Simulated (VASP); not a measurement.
# BiSb (R3m) in VASP: single point with r2SCAN

Aim: the single point of BiSb with r2SCAN.

Program: VASP 6.6.1. These are calculated values, not measurements. Logs are shortened: lines on timing, memory, paths and dates and some standing lists are left out, and cuts for length are marked.

### 1 The cell of the first run

Symmetry: R3m, No. 160, trigonal system. Conventional cell: a = 4.453 Å, b = 4.453 Å, c = 11.925 Å, α = 90.00°, β = 90.00°, γ = 120.00°. Within 4.0 Å of Sb (site symmetry 3m) lie 6 Bi at 3.01 to 3.53 Å. Bi (site symmetry 3m) has 6 Sb at 3.01 to 3.53 Å within 4.0 Å.

### 2 Single point, r2SCAN

POSCAR reads:

```
BiSb
1.0
    2.2262956380      1.2853523859      3.9751495700
   -2.2262956380      1.2853523859      3.9751495700
    0.0000000000     -2.5707047717      3.9751495700
Sb Bi
1 1
Direct
    0.7680311600      0.7680311600      0.7680311600
    0.2319674900      0.2319674900      0.2319674900
```

INCAR.step1 reads:

```
SYSTEM = BiSb
PREC     = Accurate       ! precision mode
ENCUT    = 520            ! plane-wave cutoff, eV
ISMEAR   = 0              ! smearing method
SIGMA    = 0.03           ! smearing width, eV
LREAL    = .FALSE.        ! projectors in reciprocal space
LASPH    = .TRUE.         ! aspherical terms in the spheres
NELM     = 60             ! most SCF steps
NBANDS   = 17             ! bands
GGA      = PE             ! functional
ALGO     = Normal         ! electronic algorithm
EDIFF    = 1E-4           ! SCF threshold, eV
LWAVE    = .TRUE.         ! write WAVECAR
LCHARG   = .FALSE.        ! write CHGCAR
```

INCAR.step2 reads:

```
SYSTEM = BiSb
PREC     = Accurate       ! precision mode
ENCUT    = 520            ! plane-wave cutoff, eV
EDIFF    = 1E-6           ! SCF threshold, eV
ISMEAR   = 0              ! smearing method
SIGMA    = 0.03           ! smearing width, eV
LREAL    = .FALSE.        ! projectors in reciprocal space
LASPH    = .TRUE.         ! aspherical terms in the spheres
NELM     = 60             ! most SCF steps
ALGO     = Normal         ! electronic algorithm
ISIF     = 2              ! what is computed and relaxed
LWAVE    = .FALSE.        ! write WAVECAR
LCHARG   = .FALSE.        ! write CHGCAR
METAGGA  = R2SCAN         ! meta-GGA
LMIXTAU  = .TRUE.       
NBANDS   = 17             ! bands
ISTART   = 1
```

KPOINTS reads:

```
Automatic mesh
0
G
  9 9 9
  0 0 0
```

Potentials or basis: VASP PAW PBE potentials, release 64 (Sb, Bi_d).

The run is started by

```bash
> cat potpaw_PBE.64/Sb/POTCAR potpaw_PBE.64/Bi_d/POTCAR > POTCAR
> cp INCAR.step1 INCAR
> mpirun -np 1 vasp_std > vasp.out
> cp INCAR.step2 INCAR
> mpirun -np 1 vasp_std > vasp.out
```

OUTCAR:

```text
SYSTEM = BiSb
   PREC = Accurate
   ENCUT = 520
   EDIFF = 1E-6
   ISMEAR = 0
   LREAL = .FALSE.
   LASPH = .TRUE.
   NELM = 60
   ISIF = 2
   METAGGA = R2SCAN
   ISTART = 1

 ion  position               nearest neighbor table
   1  0.768  0.768  0.768-   2 3.01   2 3.01   2 3.01   2 3.53   2 3.53   2 3.53
   2  0.232  0.232  0.232-   1 3.01   1 3.01   1 3.01   1 3.53   1 3.53   1 3.53

  LATTYP: Found a trigonal (rhomboedric) cell.
 ALAT       =     4.7339557589
 COS(alpha) =     0.5576691025

  Lattice vectors:

 A1 = (   2.2262956380,   1.2853523859,   3.9751495700)
 A2 = (  -2.2262956380,   1.2853523859,   3.9751495700)
 A3 = (   0.0000000000,  -2.5707047717,   3.9751495700)

Analysis of symmetry for initial positions (statically):
=====================================================================
 Subroutine PRICEL returns:
 Original cell was already a primitive cell.

 Routine SETGRP: Setting up the symmetry group for a
 trigonal (rhombohedral) supercell.

 Subroutine GETGRP returns: Found  6 space group operations
 (whereof  6 operations were pure point group operations)
 out of a pool of 12 trial point group operations.

The static configuration has the point symmetry C_3v.

Analysis of symmetry for dynamics (positions and initial velocities):
=====================================================================
 Subroutine PRICEL returns:
 Original cell was already a primitive cell.

 Routine SETGRP: Setting up the symmetry group for a
 trigonal (rhombohedral) supercell.

 Subroutine GETGRP returns: Found  6 space group operations
 (whereof  6 operations were pure point group operations)
 out of a pool of 12 trial point group operations.

The dynamic configuration has the point symmetry C_3v.

 Subroutine INISYM returns: Found  6 space group operations
 (whereof  6 operations are pure point group operations),
 and found     1 'primitive' translations

----------------------------------------------------------------------------------------

                                     Primitive cell

  volume of cell :      68.2511

  direct lattice vectors                    reciprocal lattice vectors
     2.226295638  1.285352386  3.975149570     0.224588321  0.129666128  0.083854287
    -2.226295638  1.285352386  3.975149570    -0.224588321  0.129666128  0.083854287
     0.000000000 -2.570704772  3.975149570     0.000000000 -0.259332255  0.083854287

  length of vectors
     4.733955759  4.733955759  4.733955759     0.272552307  0.272552307  0.272552307

  position of ions in fractional coordinates (direct lattice)
     0.768031160  0.768031160  0.768031160
     0.231967490  0.231967490  0.231967490

  ion indices of the primitive-cell ions
   primitive index   ion index
                 1           1
                 2           2

----------------------------------------------------------------------------------------

 KPOINTS: Automatic mesh

Automatic generation of k-mesh.
 Grid dimensions read from file:
 generate k-points for:    9    9    9

 Generating k-lattice:

  Cartesian coordinates                     Fractional coordinates (reciprocal lattice)
     0.024954258  0.014407348  0.009317143     0.111111111  0.000000000  0.000000000
    -0.024954258  0.014407348  0.009317143     0.000000000  0.111111111  0.000000000
     0.000000000 -0.028814695  0.009317143     0.000000000  0.000000000  0.111111111

  Length of vectors
     0.030283590  0.030283590  0.030283590

  Shift w.r.t. Gamma in fractional coordinates (k-lattice)
     0.000000000  0.000000000  0.000000000

 Subroutine IBZKPT returns following result:
 ===========================================

 Found     85 irreducible k-points:

 Following reciprocal coordinates:
            Coordinates               Weight
  0.000000  0.000000  0.000000      1.000000
  0.111111  0.000000  0.000000      6.000000
  0.222222  0.000000 -0.000000      6.000000
  0.333333  0.000000 -0.000000      6.000000
  0.444444  0.000000 -0.000000      6.000000
  0.111111  0.111111  0.000000      6.000000
[... 16 lines left out ...]
 -0.333333  0.333333  0.000000      6.000000
  0.444444  0.444444 -0.000000      6.000000
 [... further k-points ...]
   k-points           NKPTS =     85   k-points in BZ     NKDIM =     85   number of bands    NBANDS=     17
   number of dos      NEDOS =    301   number of ions     NIONS =      2
   total plane-waves  NPLWV =  46656
   dimension x,y,z NGX =    36 NGY =   36 NGZ =   36
   dimension x,y,z NGXF=    72 NGYF=   72 NGZF=   72
   ions per type =               1   1
   NGX,Y,Z   is equivalent  to a cutoff of  12.64, 12.64, 12.64 a.u.
   NGXF,Y,Z  is equivalent  to a cutoff of  25.28, 25.28, 25.28 a.u.
 SYSTEM =  BiSb
   PREC   = accura    normal or accurate (medium, high low for compatibility)
   ISTART =      1    job   : 0-new  1-cont  2-samecut
   ICHARG =      0    charge: 1-file 2-atom 10-const
   ISPIN  =      1    spin polarized calculation?
   LNONCOLLINEAR =      F non collinear calculations
   LSORBIT =      F    spin-orbit coupling
   LASPH  =      T    aspherical Exc in radial PAW
   ENCUT  =  520.0 eV  38.22 Ry    6.18 a.u.   8.80  8.80  8.80*2*pi/ulx,y,z
   NELM   =     60;   NELMIN=  2; NELMDL=  0     # of ELM steps
   EDIFF  = 0.1E-05   stopping-criterion for ELM
   LREAL  =      F    real-space projection
   EDIFFG = 0.1E-04   stopping-criterion for IOM
   NSW    =      0    number of steps for IOM
   IBRION =     -1    ionic relax: 0-MD 1-quasi-New 2-CG
   NFREE  =      0    steps in history (QN), initial steepest desc. (CG)
   ISIF   =      2    stress and relaxation
   ISYM   =      2    0-nonsym 1-usesym 2-fastsym
   POTIM  = 0.5000    time-step for ionic-motion
   TEBEG  =    0.0;   TEEND  =   0.0 temperature during run
   PSTRESS=    0.0 pullay stress
   NELECT =      20.0000    total number of electrons
   NUPDOWN=      -1.0000    fix difference up-down
   EMIN   =  10.00;   EMAX   =-10.00  energy-range for DOS
   EFERMI =   0.00;   METHOD = LEGACY
   ISMEAR =     0;   SIGMA  =   0.03  broadening in eV -4-tet -1-fermi 0-gaus
   EFERMI_NEDOS =   21; number of points for ismear=-14 and -15
   IALGO  =     38    algorithm
   IMIX   =      4    mixing-type and parameters
     AMIX     =   0.40;   BMIX     =  1.00
     AMIX_MAG =   1.60;   BMIX_MAG =  1.00
  volume/ion in A,a.u.               =      34.13       230.29
  Fermi-wavevector in a.u.,A,eV,Ry     =   1.087381  2.054851 16.087481  1.182397
  Thomas-Fermi vector in A             =   2.223539
   LORBIT       =      0    0 simple, 1 ext, 2 COOP (PROOUT), +10 PAW based schemes
   METAGGA = R2SCAN    functional components
   LHFCALC =     F    Hartree Fock is set to
   AEXX    =    0.0000 exact exchange contribution
   IVDW    =     0    specifies the selected vdW correction
   LEPSILON=     F    determine dielectric tensor
   LRPA    =     F    only Hartree local field effects (RPA)
 non-spin polarized calculation
 Gauss-broadening in eV      SIGMA  =   0.03
  energy-cutoff  :      520.00
  volume of cell :       68.25
 maximum number of plane-waves:      1856
   NGX = 17   NGY = 17   NGZ = 17

 number of electron      19.9999998 magnetization

 Free energy of the ion-electron system (eV)
  ---------------------------------------------------
  ext. energy  EPLUGINS =         0.00000000
  ---------------------------------------------------
  free energy    TOTEN  =       -84.22809425 eV

  energy without entropy =      -84.22809425  energy(sigma->0) =      -84.22809425

 E-fermi :   6.1844     XC(G=0):  -9.8872

 val. band max:        6.0569998066   @ k =   0.4444   0.3333   0.3333
 cond. band min:       6.3528845186   @ k =   0.4444   0.0000  -0.0000
 fundamental gap:      0.2958847120
 Fermi energy:         6.1844099737

 k-point     1 :       0.0000    0.0000    0.0000
  band No.  band energies     occupation
      1     -17.4764      2.00000
      2     -17.4764      2.00000
      3     -17.4557      2.00000
      4     -17.4557      2.00000
      5     -17.4544      2.00000
      6      -7.1208      2.00000
[... 9 lines left out ...]
     16      12.1972      0.00000
     17      13.3032      0.00000

 k-point     2 :       0.1111    0.0000    0.0000
  band No.  band energies     occupation
      1     -17.4774      2.00000
      2     -17.4758      2.00000
      3     -17.4557      2.00000
      4     -17.4554      2.00000
      5     -17.4534      2.00000
      6      -6.9989      2.00000
[... 9 lines left out ...]
     16      12.2647      0.00000
     17      14.2099      0.00000

 k-point     3 :       0.2222    0.0000   -0.0000
  band No.  band energies     occupation
      1     -17.4798      2.00000
      2     -17.4747      2.00000
      3     -17.4559      2.00000
      4     -17.4542      2.00000
      5     -17.4508      2.00000
      6      -6.6419      2.00000
[... 9 lines left out ...]
     16      12.8377      0.00000
     17      15.9698      0.00000

 k-point     4 :       0.3333    0.0000   -0.0000
  band No.  band energies     occupation
      1     -17.4828      2.00000
      2     -17.4743      2.00000
      3     -17.4561      2.00000
      4     -17.4522      2.00000
      5     -17.4477      2.00000
      6      -6.0893      2.00000
[... 9 lines left out ...]
     16      13.9540      0.00000
     17      16.8735      0.00000
[... 343 lines left out ...]
      1     -17.4873      2.00000
      2     -17.4724      2.00000
      3     -17.4571      2.00000
      4     -17.4495      2.00000
      5     -17.4434      2.00000
      6      -5.1777      2.00000
[... 9 lines left out ...]
     16      15.5427      0.00000
     17      17.4016      0.00000

 k-point    23 :      -0.3333    0.3333    0.0000
  band No.  band energies     occupation
      1     -17.4849      2.00000
      2     -17.4745      2.00000
      3     -17.4542      2.00000
      4     -17.4517      2.00000
      5     -17.4443      2.00000
      6      -5.0685      2.00000
[... 9 lines left out ...]
     16      14.6492      0.00000
     17      16.6277      0.00000

 k-point    24 :       0.4444    0.4444   -0.0000
  band No.  band energies     occupation
      1     -17.4909      2.00000
      2     -17.4690      2.00000
      3     -17.4604      2.00000
      4     -17.4471      2.00000
      5     -17.4425      2.00000
      6      -5.3842      2.00000
[... 9 lines left out ...]
     16      15.8325      0.00000
     17      17.0968      0.00000

 [... further k-points ...]

------------------------ aborting loop because EDIFF is reached ----------------------------------------

  FORCE on cell =-STRESS in cart. coord.  units (eV):
  Direction    XX          YY          ZZ          XY          YZ          ZX
  --------------------------------------------------------------------------------------
  -------------------------------------------------------------------------------------
  Total       -0.0412476     -0.0412476     -0.0344433     -0.0000000     -0.0000000      0.0000000
  in kB       -0.9682767     -0.9682767     -0.8085476     -0.0000000     -0.0000000      0.0000000
  external PRESSURE =      -0.9150337 kB  Pullay stress =       0.0000000 kB

 VOLUME and BASIS-vectors are now :
 -----------------------------------------------------------------------------
  energy-cutoff  :      520.00
  volume of cell :       68.25
      direct lattice vectors                 reciprocal lattice vectors
     2.226295638  1.285352386  3.975149570     0.224588321  0.129666128  0.083854287
    -2.226295638  1.285352386  3.975149570    -0.224588321  0.129666128  0.083854287
     0.000000000 -2.570704772  3.975149570     0.000000000 -0.259332255  0.083854287

 POSITION                                       TOTAL-FORCE (eV/Angst)
 -----------------------------------------------------------------------------------
      0.00000      0.00000      9.15912         0.000000      0.000000      0.021015
      0.00000      0.00000      2.76632         0.000000     -0.000000     -0.021015
 -----------------------------------------------------------------------------------
    total drift:                               -0.000000     -0.000000     -0.002702

  FREE ENERGIE OF THE ION-ELECTRON SYSTEM (eV)
  ---------------------------------------------------
  free  energy   TOTEN  =       -84.2280942523 eV

  energy  without entropy=      -84.2280942523  energy(sigma->0) =      -84.22809425
```

Wall time 6.5 min (1 thread of Oxide Virtual Turin-like, shared host); peak memory 0.25 GiB.

What came out:

```yaml
Free_energy: -84.2281 eV
Pressure: -0.1 GPa
Largest_force: 0.021 eV/Å
Band_gap_on_the_k_mesh: 0.30 eV (least direct gap 0.69 eV)
```

Forces in eV/Å, atoms in the order of the input:
```
Sb   0.000  0.000  0.021
Bi   0.000  0.000 -0.021
```

Caveat: the PAW data sets were made with another functional, which shifts forces and pressure a little; spin-orbit coupling is left out, which moves the levels of the heavy elements.
